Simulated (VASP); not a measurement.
# Gap, carriers and strain in H, part 8 of 8

Aim: the gap of H, the masses at its band edges and their response to strain. The start is a computed cell from the Materials Project.

VASP 6.6.1, plane waves and PAW; the level of theory is named at each step.

So far, least gap on mesh and path (eV): step 3 (bands on a dense mesh) 8.54; step 16 (k-mesh 12×12×12, points per path segment 16, strain along y …) 8.52; step 18 (k-mesh 12×12×12, points per path segment 16, strain along y 0.5 …) 8.53; step 20 (k-mesh 12×12×12, points per path segment 16, strain along z …) 8.52; step 22 (k-mesh 12×12×12, points per path segment 16, strain along z 0.5 …) 8.56.

## Step 25: Bands with HSE06

This step: HSE06; plane waves and PAW (H) (VASP 6.6.1).

A quarter of screened exact exchange corrects much of the semilocal gap error; its cost forces a coarser mesh.

INCAR reads:

```
SYSTEM = H
PREC = Accurate
ENCUT = 400
EDIFF = 1E-06
NELM = 100
ISMEAR = 0
SIGMA = 0.02
LREAL = .FALSE.
ALGO = Normal
LHFCALC = .TRUE.
AEXX = 0.25
GGA = PE
HFSCREEN = 0.2
LASPH = .TRUE.
NBANDS = 7
PRECFOCK = Fast
LORBIT = 11
LWAVE = .FALSE.
LCHARG = .FALSE.
KPAR = 4
ISIF = 2
```

POSCAR reads:

```
H
1.0
   -1.6915340000      1.6915340000      2.0584740000
    1.6915340000     -1.6915340000      2.0584740000
    1.6915340000      1.6915340000     -2.0584740000
H
2
Direct
    0.9076395688      0.9076395688      0.0000000000
    0.0923604312      0.0923604312      0.0000000000
```

KPOINTS reads:

```
Automatic mesh
0
Gamma
6 6 6
0 0 0
```

KPOINTS_OPT reads:

```
Line mode
8
Line-mode
Reciprocal
  0.00000000   0.00000000   0.00000000 GAMMA
  0.00000000   0.00000000   0.50000000 X

  0.00000000   0.00000000   0.50000000 X
 -0.33762974   0.33762974   0.50000000 Y

 -0.33762974   0.33762974   0.50000000 Y
 -0.41881487   0.41881487   0.41881487 S

 -0.41881487   0.41881487   0.41881487 S
  0.00000000   0.00000000   0.00000000 GAMMA

  0.00000000   0.00000000   0.00000000 GAMMA
  0.50000000   0.50000000  -0.50000000 Z

  0.50000000   0.50000000  -0.50000000 Z
  0.41881487   0.58118513  -0.41881487 S1

  0.41881487   0.58118513  -0.41881487 S1
  0.00000000   0.50000000   0.00000000 N

  0.00000000   0.50000000   0.00000000 N
  0.25000000   0.25000000   0.25000000 P

  0.25000000   0.25000000   0.25000000 P
  0.50000000   0.50000000  -0.33762974 Y1

  0.50000000   0.50000000  -0.33762974 Y1
  0.50000000   0.50000000  -0.50000000 Z

  0.00000000   0.00000000   0.50000000 X
  0.25000000   0.25000000   0.25000000 P
```

The projector-augmented-wave data sets are H (PBE family, release 64).

The run starts from files that an earlier step left in the folder.

Command:

```
$ mpirun -np 4 vasp_std
```

The program printed:

```text
[banner, memory and clock lines left out]
running    4 mpi-ranks, on    1 nodes
 distrk:  each k-point on    1 cores,    4 groups
 distr:  one band on    1 cores,    1 groups

 POSCAR found type information on POSCAR H
 POSCAR found :  1 types and       2 ions
 LDA part: xc-table for (Slater+PW92), standard interpolation
 found WAVECAR, reading the header
 POSCAR, INCAR and KPOINTS ok, starting setup
 FFT: planning ... GRIDC
 FFT: planning ... GRID_SOFT
 FFT: planning ... GRID
 reading WAVECAR
 the WAVECAR file was read successfully
 initial charge from wavefunction
 entering main loop
       N       E                     dE             d eps       ncg     rms          rms(c)
DAV:   1    -0.782230489143E+01   -0.78223E+01   -0.32111E-02   441   0.980E-01    0.866E-02
DAV:   2    -0.782250938050E+01   -0.20449E-03   -0.18543E-04   497   0.788E-02    0.589E-02
DAV:   3    -0.782250636624E+01    0.30143E-05   -0.61753E-06   497   0.130E-02    0.365E-02
DAV:   4    -0.782250643693E+01   -0.70685E-07   -0.39944E-06   497   0.941E-03
   1 F= -.78225064E+01 E0= -.78225064E+01  d E =-.418761E-17
 Start KPOINTS_OPT (optional k-point list driver)
k-point batch [1-30\88]
       N       E                     dE             ncg
DAV:   1    -0.590812760010E+03   -0.25081E+04      434
DAV:   2    -0.599666081490E+03   -0.88533E+01      539
DAV:   3    -0.599699353007E+03   -0.33272E-01      455
DAV:   4    -0.599699379791E+03   -0.26784E-04      700
DAV:   5    -0.599699379810E+03   -0.19778E-07      630
[...]
k-point batch [61-88\88]
       N       E                     dE             ncg
DAV:   1    -0.401105920293E+03   -0.28346E+04      392
DAV:   2    -0.407759125755E+03   -0.66532E+01      504
DAV:   3    -0.407778923643E+03   -0.19798E-01      455
DAV:   4    -0.407778942657E+03   -0.19013E-04      630
DAV:   5    -0.407778942667E+03   -0.99507E-08      616
```

Run time: 14 s. Hardware: 4 MPI ranks of Intel Xeon 6975P-C (Granite Rapids), shared host; peak memory 0.9 GiB.

Parts of OUTCAR (step 25):

```text
   k-points           NKPTS =     30   k-points in BZ     NKDIM =    216   number of bands    NBANDS=      7

   NELECT =       2.0000    total number of electrons

  exchange ACFDT corr.  =         0.00000000  see jH, gK, PRB 81, 115126

 E-fermi :  -9.0906

 k-point     1 :       0.0000    0.0000    0.0000
  band No.  band energies     occupation
      1     -11.7900      2.00000
      2       6.0368      0.00000
      3       9.7513      0.00000
      4      16.1816      0.00000
      5      16.1816      0.00000
      6      18.0090      0.00000
    ...

  Total       -0.0581509     -0.0581509     -0.4803935      0.0000000      0.0000000      0.0000000
  in kB       -3.9545760     -3.9545760    -32.6693788      0.0000000      0.0000000      0.0000000
  external PRESSURE =     -13.5261769 kB  Pullay stress =       0.0000000 kB

 POSITION                                       TOTAL-FORCE (eV/Angst)
 -----------------------------------------------------------------------------------
      0.00000      0.00000      3.73670        -0.000000     -0.000000      0.525062
      0.00000      0.00000      0.38024         0.000000      0.000000     -0.525062
 -----------------------------------------------------------------------------------
    total drift:                                0.000000      0.000000     -0.000000

  FREE ENERGIE OF THE ION-ELECTRON SYSTEM (eV)
  ---------------------------------------------------
  free  energy   TOTEN  =        -7.8225064369 eV

  energy  without entropy=       -7.8225064369  energy(sigma->0) =       -7.82250644

[... 7 parts as in an earlier step ...]

[... 9 further parts left out ...]
```

Numbers from this step:

* SCF cycles: 4
* free energy (TOTEN): -7.823 eV
* Fermi energy: -9.091 eV
* pressure: -1.353 GPa
* least gap on mesh and path: 10.29 eV
* least direct gap on mesh and path: 11.18 eV
* valence top at k: 0.5, 0.5, -0.5
* least direct gap at k: 0, 0.5, 0

The electronic bands at the labelled points (eV, zero at the valence-band top; v1 is the highest filled band, c1 the lowest empty one):

| point | v1 | c1 | c2 | c3 |
| --- | --- | --- | --- | --- |
| Γ | -2.59 | 15.24 | 18.95 | 25.38 |
| 0.43 of the way | -1.93 | 13.88 | 17.34 | 22.55 |
| X | -0.66 | 12.08 | 15.74 | 17.71 |
| 0.57 of the way | -0.44 | 13.05 | 13.76 | 15.88 |
| Y | -0.15 | 12.24 | 15.04 | 15.58 |
| 0.57 of the way | -0.10 | 11.99 | 15.08 | 16.78 |
| S | -0.09 | 11.93 | 15.03 | 18.04 |
| 0.43 of the way | -1.16 | 13.04 | 14.72 | 21.12 |
| Γ | -2.59 | 15.24 | 18.95 | 25.38 |
| 0.57 of the way | -1.07 | 11.53 | 19.31 | 19.31 |
| Z | 0.00 | 11.61 | 16.93 | 17.70 |
| 0.57 of the way | -0.03 | 11.72 | 16.00 | 17.81 |
| S1 | -0.09 | 11.93 | 15.03 | 18.04 |
| 0.43 of the way | -0.49 | 11.29 | 15.44 | 19.30 |
| N | -0.89 | 10.29 | 18.51 | 20.57 |
| 0.43 of the way | -0.75 | 10.86 | 16.23 | 18.02 |
| P | -0.53 | 12.79 | 14.32 | 14.32 |
| 0.43 of the way | -0.55 | 12.25 | 13.36 | 19.04 |
| Y1 | -0.15 | 12.24 | 15.04 | 15.58 |
| 0.43 of the way | -0.05 | 11.82 | 16.02 | 16.32 |
| Z | 0.00 | 11.61 | 16.93 | 17.70 |
| jump to X | -0.66 | 12.08 | 15.74 | 17.71 |
| 0.43 of the way | -0.61 | 12.49 | 14.04 | 17.59 |
| P | -0.53 | 12.79 | 14.32 | 14.32 |

The electronic bands as a text plot (rows in eV, shown from -2.6 to 14.3 only; labels by their first letter):

```
   14.0 |   +       +  ++   ++                      +   ++    + +
   13.3 |    +     +     +++     +                   +++       +
   12.6 |     ++ ++ +  ++         ++               ++++++++   + +
   11.9 |       +    ++             +  ++++       +        +++
   11.2 |                            ++    ++    +
   10.4 |                                    ++++
    9.7 |
    9.0 |
    8.3 |
    7.6 |
    6.9 |
    6.2 |
    5.5 |
    4.8 |
    4.1 |
    3.4 |
    2.7 |
    2.0 |
    1.3 |
    0.6 |
   -0.1 |          ******             *****             *****
   -0.8 |     *****      **         **     *************     ****
   -1.5 |    *             *      **
   -2.2 |****               ******
         Γ      X    YS        Γ       Z S    N    P      YZ|X  P
```

Force by atom:

```csv
atom,x (eV/Å),y (eV/Å),z (eV/Å),size
H1,0.000,0.000,0.525,0.525
H2,0.000,0.000,-0.525,0.525
```

At this level the gap is 10.29 eV. Forces of up to 0.53 eV/Å remain, so this geometry is not at rest at this level.

## Step 26: What came out

```yaml
gap_pbesol: 8.54 eV
gap_hse06_without_spin_orbit_coupling: 10.3 eV
electron_masses_over_edge_bands_and_x_y_z: 0.59 to 1.1 electron masses
hole_masses_over_edge_bands_and_x_y_z: 1.3 to 4.4 electron masses
mean_electronic_dielectric_constant: 1.56
```

What this shows: In this I4/mmm structure, which need not be the stable phase, the PBEsol gap is 8.54 eV and indirect; the smallest direct gap is 9.39 eV. HSE06, on a coarser mesh, gives 10.29 eV, 1.75 eV more. The two step lengths give masses within 1 % of each other, so the edges are near parabolic along x, y and z; other directions were not tested. Stretching all axes by 0.5 % moves the gap by +34 meV. Where a small direct gap sets a mass, a semilocal functional that makes the gap too small makes the mass too light; phonons, excitons and temperature are left out.

[Lines on the potential files, build, host, timing and source positions are cut from VASP's logs without a mark.]

[Logs are printed without paths, hosts, clocks, repeated set-up lines and the standing remarks that a program may print on its own settings, such as how far it seeks lower states.]

[Hosts, paths, dates, database ids (printed as entryN), source tags and the programs' standing remarks are cut or masked in the printed files.]

[In band tables of VASP the shares of atoms and orbitals are scaled to a sum of 1 inside the atoms' spheres.]
